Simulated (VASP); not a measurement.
# The (1 0 0) face of GaNi: what the settings do to the level below the vacuum

Wanted: the error that each setting leaves in the work function or ionisation potential of the (1 0 0) face of GaNi. The start is a cell from a database of measured crystal structures.

Method: PBEsol, spin-polarised from a ferromagnetic start; plane waves and PAW (Ga_d, Ni_pv), in the first sound run; inputs show where later runs differ, in VASP 6.6.1.

Most raw output is cut from this account.

The database entry behind the starting cell differs from later determinations by our own check (about 0.2 % long), so it need not match the best structure at ambient conditions.

## (1) The starting structure

The cell holds 7 atoms: 4 Ga and 3 Ni. Cell: a = 2.886 Å, b = 2.886 Å, c = 23.658 Å, α = 90.0°, β = 90.0°, γ = 90.0°. It derives from GaNi. The (1 0 0) slab of GaNi, cut from the database cell. Vacuum lies along c.

## (2) The base run

The base run sets the number that all others are held against.

INCAR

```
SYSTEM = Ga4Ni3
PREC = Normal
ENCUT = 450
EDIFF = 1E-06
NELM = 120
ISMEAR = 0
SIGMA = 0.05
LREAL = .FALSE.
ALGO = Normal
GGA = PS
NBANDS = 65
ISPIN = 2
MAGMOM = 0 0 0 0 1 1 1
LMAXMIX = 4
LORBIT = 11
LWAVE = .FALSE.
LCHARG = .FALSE.
KPAR = 4
IDIPOL = 3
LDIPOL = .TRUE.
DIPOL = 0.5 0.5 0.5
LVHAR = .TRUE.
LVACPOTAV = .TRUE.
NEDOS = 1500
```

POSCAR

```
Ga4Ni3
1.0
    2.8860000000      0.0000000000      0.0000000000
    0.0000000000      2.8860000000      0.0000000000
    0.0000000000      0.0000000000     23.6580000000
Ga Ni
4 3
Direct
    0.0000000000      0.0000000000      0.3170175000
    0.0000000000      0.0000000000      0.4390058300
    0.0000000000      0.0000000000      0.5609941700
    0.0000000000      0.0000000000      0.6829825000
    0.5000000000      0.5000000000      0.3780116700
    0.5000000000      0.5000000000      0.5000000000
    0.5000000000      0.5000000000      0.6219883300
```

KPOINTS

```
Automatic mesh
0
Gamma
9 9 1
0 0 0
```

PAW data sets: Ga_d and Ni_pv (PBE family, release 64).

Command:

```
mpirun -np 4 vasp_std
```

Run time: 47 s. Hardware: 4 MPI ranks of Intel Xeon 6975P-C (Granite Rapids), shared host; peak memory 1.4 GiB; 3.1 min of CPU time.

The moments of the start collapse, so the state is non-magnetic; other starts or orders were not tried. LASPH is off, so gradient terms of the non-spherical density inside the spheres are left out; for open d or f shells this can shift gaps and moments. The PAW data sets were made with PBE, which is usual practice but a small mismatch for other functionals.

This step gave:

| Item | Value |
| --- | --- |
| electronic cycles | 33 |
| electrons | 100 |
| free energy (TOTEN) | -33.05 eV |
| energy at zero smearing | -33.05 eV |
| Fermi energy | 1.282 eV |
| labelled metallic, from the levels on this mesh | yes |
| dipole moment | 0, 0, 0 e·Å |
| vacuum levels | 5.733, 5.733 eV |
| work functions of the upper and lower face | 4.451, 4.451 eV |
| highest filled level below the vacuum | 4.451 eV |

The spin moment in the PAW sphere vanishes on all atoms.

The planar average of the electrostatic potential oscillates, so the rows of the table below give means over windows of 1 Å about each position, cut where the curve ends. Its maxima inside the range that stand out by 2 % of the span (Å: eV): 8.3: -6.15, 9.6: -6.09, 11.2: -6.12, 12.5: -6.12, 14.1: -6.09, 15.4: -6.15. Its minima: 7.5: -11.1, 8.9: -10.3, 10.4: -11.4, 11.8: -10.2, 13.2: -11.4, 14.7: -10.3, 16.1: -11.1.

Zero at the Fermi level. The planar average of the electrostatic potential by height; means over each step:

height (Å), planar average of the electrostatic potential (eV) and a bar from the least value:
```
        0        4.5 ##############################
        1        4.5 ##############################
        2        4.5 ##############################
        3        4.5 ##############################
        4        4.4 ##############################
        5        4.4 ##############################
        6        3.2 ###########################
        7       -5.7 ########
        8       -8.3 ###
        9       -8.7 ##
       10       -8.9 #
       11       -8.0 ###
       12       -8.6 ##
       13       -9.5 
       14       -7.7 ####
       15       -8.3 ###
       16       -9.6 
       17       -1.4 #################
       18        3.9 #############################
       19        4.4 ##############################
       20        4.4 ##############################
       21        4.5 ##############################
       22        4.5 ##############################
       23        4.5 ##############################
```

Density of states in the PAW spheres, an atom over height of the layer and energy from the Fermi level.

Values in states/eV, 22 rows by 7 columns, each cell a mean:
```
0.45 0.56 0.19 0.40 0.19 0.56 0.45
0.43 0.95 0.20 0.80 0.20 0.95 0.43
0.29 1.70 0.12 1.45 0.12 1.70 0.29
0.07 0.60 0.04 0.71 0.04 0.60 0.07
0.07 1.22 0.05 1.41 0.05 1.22 0.07
0.11 4.70 0.14 5.43 0.14 4.70 0.11
0.11 4.29 0.18 4.26 0.18 4.29 0.11
0.18 2.32 0.14 2.37 0.14 2.32 0.18
0.33 2.52 0.26 2.18 0.26 2.52 0.33
0.27 1.32 0.27 1.04 0.27 1.32 0.27
0.19 0.85 0.33 0.85 0.33 0.85 0.19
0.09 0.36 0.24 0.52 0.24 0.36 0.09
0.06 0.23 0.23 0.41 0.23 0.23 0.06
0.10 0.18 0.14 0.20 0.14 0.18 0.10
0.21 0.21 0.17 0.16 0.17 0.21 0.21
0.12 0.13 0.12 0.10 0.12 0.13 0.12
0.28 0.17 0.21 0.18 0.21 0.17 0.28
0.24 0.14 0.21 0.12 0.21 0.14 0.24
0.18 0.06 0.11 0.05 0.11 0.06 0.18
0.17 0.08 0.24 0.08 0.24 0.08 0.17
0.26 0.08 0.20 0.07 0.20 0.08 0.26
0.13 0.04 0.20 0.06 0.20 0.04 0.13
```
Columns: height of the layer (Å) from 7.5 to 16.2; rows upwards: energy from the Fermi level (eV) from -7.9 to 0.5.

Force by atom:

```csv
atom,x (eV/Å),y (eV/Å),z (eV/Å),size
Ga1,0.0000,0.0000,-0.0825,0.0825
Ga2,0.0000,0.0000,-0.0307,0.0307
Ga3,0.0000,0.0000,0.0307,0.0307
Ga4,0.0000,0.0000,0.0825,0.0825
Ni5,0.0000,0.0000,0.0861,0.0861
Ni6,0.0000,0.0000,0.0000,0.0000
Ni7,0.0000,0.0000,-0.0861,0.0861
```

The highest filled level lies 4.45 eV below the vacuum at the upper face.

Only the dipole across the slab is computed (IDIPOL = 3); zeros along the plane are no results.

The map of layer states is cut here 0.5 eV above the Fermi level, so it leaves out the states above that.

## (3) Another mesh, mesh points along a 3, k-mesh 3×3×1

The mesh decides how well the Fermi level or the band edge is found.

INCAR: that of step 2 with these lines changed.

```diff
@@ -17,3 +17,3 @@
 LCHARG = .FALSE.
-KPAR = 4
+NCORE = 4
 IDIPOL = 3
@@ -23,2 +23 @@
 LVACPOTAV = .TRUE.
-NEDOS = 1500
```

POSCAR is that of step 2.

KPOINTS

```
Automatic mesh
0
Gamma
3 3 1
0 0 0
```

Command:

```
mpirun -np 4 vasp_std
```

Wall time 12 s (4 MPI ranks); peak memory 0.5 GiB; 47 s of CPU time.

The magnetic state follows from one typed start and may not be the lowest.

This step gave:

- free energy (TOTEN): -32.31 eV
- energy at zero smearing: -32.30 eV
- Fermi energy: 1.444 eV
- moment of the cell, from the last line of the log: 0.8004 μB
- vacuum levels: 5.684, 5.684 eV
- work functions of the upper and lower face: 4.240, 4.240 eV
- highest filled level below the vacuum: 4.240 eV

Spin moment in the PAW sphere by atom:

```
atom  spin moment in the PAW sphere (μB)
 Ga1                               0.085
 Ga2                               0.023
 Ga3                               0.023
 Ga4                               0.085
 Ni5                               0.160
 Ni6                               0.019
 Ni7                               0.160
```

Force by atom:

```csv
atom,x (eV/Å),y (eV/Å),z (eV/Å),size
Ga1,0.000,0.000,0.371,0.371
Ga2,0.000,0.000,-0.178,0.178
Ga3,0.000,0.000,0.178,0.178
Ga4,0.000,0.000,-0.371,0.371
Ni5,0.000,0.000,0.012,0.012
Ni6,0.000,0.000,0.000,0.000
Ni7,0.000,0.000,-0.012,0.012
```

Against the base run its depth below the vacuum changes by -0.21 eV and the energy by +105.9 meV an atom.

## (4) Another mesh, mesh points along a 6, k-mesh 6×6×1

INCAR: that of step 3 with these lines changed.

```diff
@@ -17,3 +17,3 @@
 LCHARG = .FALSE.
-NCORE = 4
+KPAR = 4
 IDIPOL = 3
```

POSCAR is that of step 3.

KPOINTS

```
Automatic mesh
0
Gamma
6 6 1
0 0 0
```

Command:

```
mpirun -np 4 vasp_std
```

Elapsed: 37 s, on 4 MPI ranks; peak memory 1.2 GiB.

Against the base run its depth below the vacuum changes by -0.12 eV and the energy by +7.0 meV an atom.

## (5) Another mesh, mesh points along a 12, k-mesh 12×12×1

INCAR is that of step 4.

POSCAR is that of step 4.

KPOINTS

```
Automatic mesh
0
Gamma
12 12 1
0 0 0
```

Command:

```
mpirun -np 4 vasp_std
```

The job ended after 76 s (4 MPI ranks; peak memory 1.9 GiB; 5 min of CPU time).

The spin moment in the PAW sphere vanishes on all atoms.

Against the base run its depth below the vacuum changes by -0.07 eV and the energy by +0.5 meV an atom.

## (6) Comparing the runs

Times are for 4 MPI ranks of Intel Xeon 6975P-C (Granite Rapids), shared host. Results by setting:

```
no.  mesh points along a  highest filled level below the vacuum (eV)  energy at zero smearing (eV)  time  memory (GiB)
  1                    3                                       4.240                        -32.30  12 s           0.5
  2                    6                                       4.335                        -33.00  37 s           1.2
  3                   12                                       4.380                        -33.04  76 s           1.9
```

## (7) Another vacuum, vacuum width 5

Too little vacuum lets the faces of neighbouring images overlap, and too much only costs plane waves.

INCAR is that of step 5.

POSCAR

```
Ga4Ni3
1.0
    2.8860000000      0.0000000000      0.0000000000
    0.0000000000      2.8860000000      0.0000000000
    0.0000000000      0.0000000000     13.6579999700
Ga Ni
4 3
Direct
    0.0000000000      0.0000000000      0.1830429057
    0.0000000000      0.0000000000      0.3943476294
    0.0000000000      0.0000000000      0.6056523706
    0.0000000000      0.0000000000      0.8169570943
    0.5000000000      0.5000000000      0.2886952762
    0.5000000000      0.5000000000      0.5000000000
    0.5000000000      0.5000000000      0.7113047238
```

KPOINTS

```
Automatic mesh
0
Gamma
9 9 1
0 0 0
```

Command:

```
mpirun -np 4 vasp_std
```

Run time: 19 s. Hardware: 4 MPI ranks; peak memory 0.94 GiB; 72 s of CPU time.

Numbers from this step:

| Quantity | Value |
| --- | --- |
| electronic cycles | 21 |
| free energy (TOTEN) | -33.10 eV |
| energy at zero smearing | -33.10 eV |
| Fermi energy | 5.546 eV |

Force by atom:

```
atom  x (eV/Å)  y (eV/Å)  z (eV/Å)   size
 Ga1     0.000     0.000    -0.048  0.048
 Ga2     0.000     0.000    -0.076  0.076
 Ga3     0.000     0.000     0.076  0.076
 Ga4     0.000     0.000     0.048  0.048
 Ni5     0.000     0.000     0.120  0.120
 Ni6     0.000     0.000     0.000  0.000
 Ni7     0.000     0.000    -0.120  0.120
```

The program found no flat vacuum in this gap and printed no vacuum level, so no level below the vacuum can be given.

## (8) Another vacuum, vacuum width 8

INCAR is that of step 7.

POSCAR

```
Ga4Ni3
1.0
    2.8860000000      0.0000000000      0.0000000000
    0.0000000000      2.8860000000      0.0000000000
    0.0000000000      0.0000000000     16.6579999700
Ga Ni
4 3
Direct
    0.0000000000      0.0000000000      0.2401248654
    0.0000000000      0.0000000000      0.4133749504
    0.0000000000      0.0000000000      0.5866250496
    0.0000000000      0.0000000000      0.7598751346
    0.5000000000      0.5000000000      0.3267499150
    0.5000000000      0.5000000000      0.5000000000
    0.5000000000      0.5000000000      0.6732500850
```

KPOINTS is that of step 7.

Command:

```
mpirun -np 4 vasp_std
```

It took 26 s on 4 MPI ranks; peak memory 1.1 GiB.

The program found no flat vacuum in this gap and printed no vacuum level, so no level below the vacuum can be given.

## (9) Another vacuum, vacuum width 24

INCAR is that of step 8.

POSCAR

```
Ga4Ni3
1.0
    2.8860000000      0.0000000000      0.0000000000
    0.0000000000      2.8860000000      0.0000000000
    0.0000000000      0.0000000000     32.6579999700
Ga Ni
4 3
Direct
    0.0000000000      0.0000000000      0.3674444244
    0.0000000000      0.0000000000      0.4558148057
    0.0000000000      0.0000000000      0.5441851943
    0.0000000000      0.0000000000      0.6325555756
    0.5000000000      0.5000000000      0.4116296187
    0.5000000000      0.5000000000      0.5000000000
    0.5000000000      0.5000000000      0.5883703813
```

KPOINTS is that of step 8.

Command:

```
mpirun -np 4 vasp_std
```

It took 76 s on 4 MPI ranks; peak memory 1.8 GiB; 5 min of CPU time.

Against the base run its depth below the vacuum changes by -0.00 eV and the energy by +0.1 meV an atom.

## (10) The series together

Times are for 4 MPI ranks of Intel Xeon 6975P-C (Granite Rapids), shared host. Results by setting:

```csv
no.,vacuum width,electronic cycles,free energy (TOTEN) (eV),"moment of the cell, from the last line of the log (μB)",time,memory (GiB)
1,5,21,-33.10,0,19 s,0.94
2,8,24,-33.05,3.00e-4,26 s,1.1
3,24,37,-33.05,0,76 s,1.8
```

## (11) A lower cutoff, ENCUT 270

A lower cutoff is cheaper, and the test is whether a potential difference survives it better than the total energy.

INCAR: that of step 9 with these lines changed.

```diff
@@ -2,3 +2,3 @@
 PREC = Normal
-ENCUT = 450
+ENCUT = 270
 EDIFF = 1E-06
```

POSCAR

```
Ga4Ni3
1.0
    2.8860000000      0.0000000000      0.0000000000
    0.0000000000      2.8860000000      0.0000000000
    0.0000000000      0.0000000000     23.6580000000
Ga Ni
4 3
Direct
    0.0000000000      0.0000000000      0.3170175000
    0.0000000000      0.0000000000      0.4390058300
    0.0000000000      0.0000000000      0.5609941700
    0.0000000000      0.0000000000      0.6829825000
    0.5000000000      0.5000000000      0.3780116700
    0.5000000000      0.5000000000      0.5000000000
    0.5000000000      0.5000000000      0.6219883300
```

KPOINTS is that of step 9.

Command:

```
mpirun -np 4 vasp_std
```

Run time: 21 s. Hardware: 4 MPI ranks; peak memory 0.87 GiB.

Numbers from this step:

- electronic cycles: 32
- free energy (TOTEN): -29.08 eV
- energy at zero smearing: -29.08 eV
- Fermi energy: 1.198 eV
- highest filled level below the vacuum: 4.505 eV

Against the base run its depth below the vacuum changes by +0.05 eV and the energy by +567.1 meV an atom. The program printed no vacuum level, so the number is read from the planar average a third of the way across the gap.

## (12) A lower cutoff, ENCUT 360

INCAR: that of step 11 with these lines changed.

```diff
@@ -2,3 +2,3 @@
 PREC = Normal
-ENCUT = 270
+ENCUT = 360
 EDIFF = 1E-06
```

POSCAR is that of step 11.

KPOINTS is that of step 11.

Command:

```
mpirun -np 4 vasp_std
```

Run time: 35 s. Hardware: 4 MPI ranks; peak memory 1.1 GiB.

Numbers from this step:

| Quantity | Value |
| --- | --- |
| electronic cycles | 33 |
| free energy (TOTEN) | -32.93 eV |
| energy at zero smearing | -32.93 eV |
| Fermi energy | 1.277 eV |
| highest filled level below the vacuum | 4.456 eV |

Against the base run its depth below the vacuum changes by +0.01 eV and the energy by +16.8 meV an atom. The program printed no vacuum level, so the number is read from the planar average a third of the way across the gap.

## (13) Another smearing width, SIGMA 0.02

The width trades sharpness at the Fermi level against the mesh needed.

INCAR: that of step 12 with these lines changed.

```diff
@@ -2,3 +2,3 @@
 PREC = Normal
-ENCUT = 360
+ENCUT = 450
 EDIFF = 1E-06
@@ -6,3 +6,3 @@
 ISMEAR = 0
-SIGMA = 0.05
+SIGMA = 0.02
 LREAL = .FALSE.
```

POSCAR is that of step 12.

KPOINTS is that of step 12.

Command:

```
mpirun -np 4 vasp_std
```

Wall time 50 s (4 MPI ranks); peak memory 1.4 GiB.

Numbers from this step:

| Property | Result |
| --- | --- |
| electronic cycles | 35 |
| free energy (TOTEN) | -33.05 eV |
| energy at zero smearing | -33.04 eV |
| Fermi energy | 1.278 eV |
| moment of the cell, from the last line of the log | 0.0596 μB |
| vacuum levels | 5.741, 5.741 eV |
| work functions of the upper and lower face | 4.463, 4.463 eV |
| highest filled level below the vacuum | 4.463 eV |

Against the base run its depth below the vacuum changes by +0.01 eV and the energy by +0.0 meV an atom.

## (14) Another smearing width, SIGMA 0.4

INCAR: that of step 13 with these lines changed.

```diff
@@ -6,3 +6,3 @@
 ISMEAR = 0
-SIGMA = 0.02
+SIGMA = 0.4
 LREAL = .FALSE.
```

POSCAR is that of step 13.

KPOINTS is that of step 13.

Command:

```
mpirun -np 4 vasp_std
```

Wall time 45 s (4 MPI ranks); peak memory 1.4 GiB.

This step gave:

| Property | Result |
| --- | --- |
| electronic cycles | 31 |
| free energy (TOTEN) | -33.23 eV |
| energy at zero smearing | -33.05 eV |
| Fermi energy | 1.326 eV |
| vacuum levels | 5.727, 5.727 eV |
| work functions of the upper and lower face | 4.401, 4.401 eV |
| highest filled level below the vacuum | 4.401 eV |

Against the base run its depth below the vacuum changes by -0.05 eV and the energy by -1.1 meV an atom.

## (15) All levels side by side

Times are for 4 MPI ranks of Intel Xeon 6975P-C (Granite Rapids), shared host. The series side by side:

```csv
no.,run,electronic cycles,cutoff used less the lowest (eV),free energy (TOTEN) (eV),"moment of the cell, from the last line of the log (μB)",highest filled level below the vacuum (eV),time,memory (GiB)
1,base run,33,180,-33.05,0,4.451,47 s,1.4
2,series over the cutoff,32,0,-29.08,-1.00e-4,4.505,21 s,0.87
3,series over the cutoff,33,90,-32.93,0,4.456,35 s,1.1
4,series over the smearing,35,180,-33.05,0.0596,4.463,50 s,1.4
5,series over the smearing,31,180,-33.23,0,4.401,45 s,1.4
```

## (16) Another level, functional LDA

This step: LDA, spin-polarised from a ferromagnetic start; plane waves and PAW (Ga_d, Ni_pv) (VASP 6.6.1).

Beside the numerical settings stands the choice of exchange and correlation.

INCAR: that of step 14 with these lines changed.

```diff
@@ -6,6 +6,6 @@
 ISMEAR = 0
-SIGMA = 0.4
+SIGMA = 0.05
 LREAL = .FALSE.
 ALGO = Normal
-GGA = PS
+GGA = CA
 NBANDS = 65
```

POSCAR is that of step 14.

KPOINTS is that of step 14.

Command:

```
mpirun -np 4 vasp_std
```

It took 41 s on 4 MPI ranks; peak memory 1.2 GiB; 2.7 min of CPU time.

(Continued in part 2 of 2.)

[Lines on the potential files, build, host, timing and source positions are cut from VASP's logs without a mark.]

[Logs are printed without paths, hosts, clocks, repeated set-up lines and the standing remarks that a program may print on its own settings, such as how far it seeks lower states.]

[Hosts, paths, dates, database ids (printed as entryN), source tags and the programs' standing remarks are cut or masked in the printed files.]

[In band tables of VASP the shares of atoms and orbitals are scaled to a sum of 1 inside the atoms' spheres.]

[Runs that stopped without an error message from VASP are left out.]
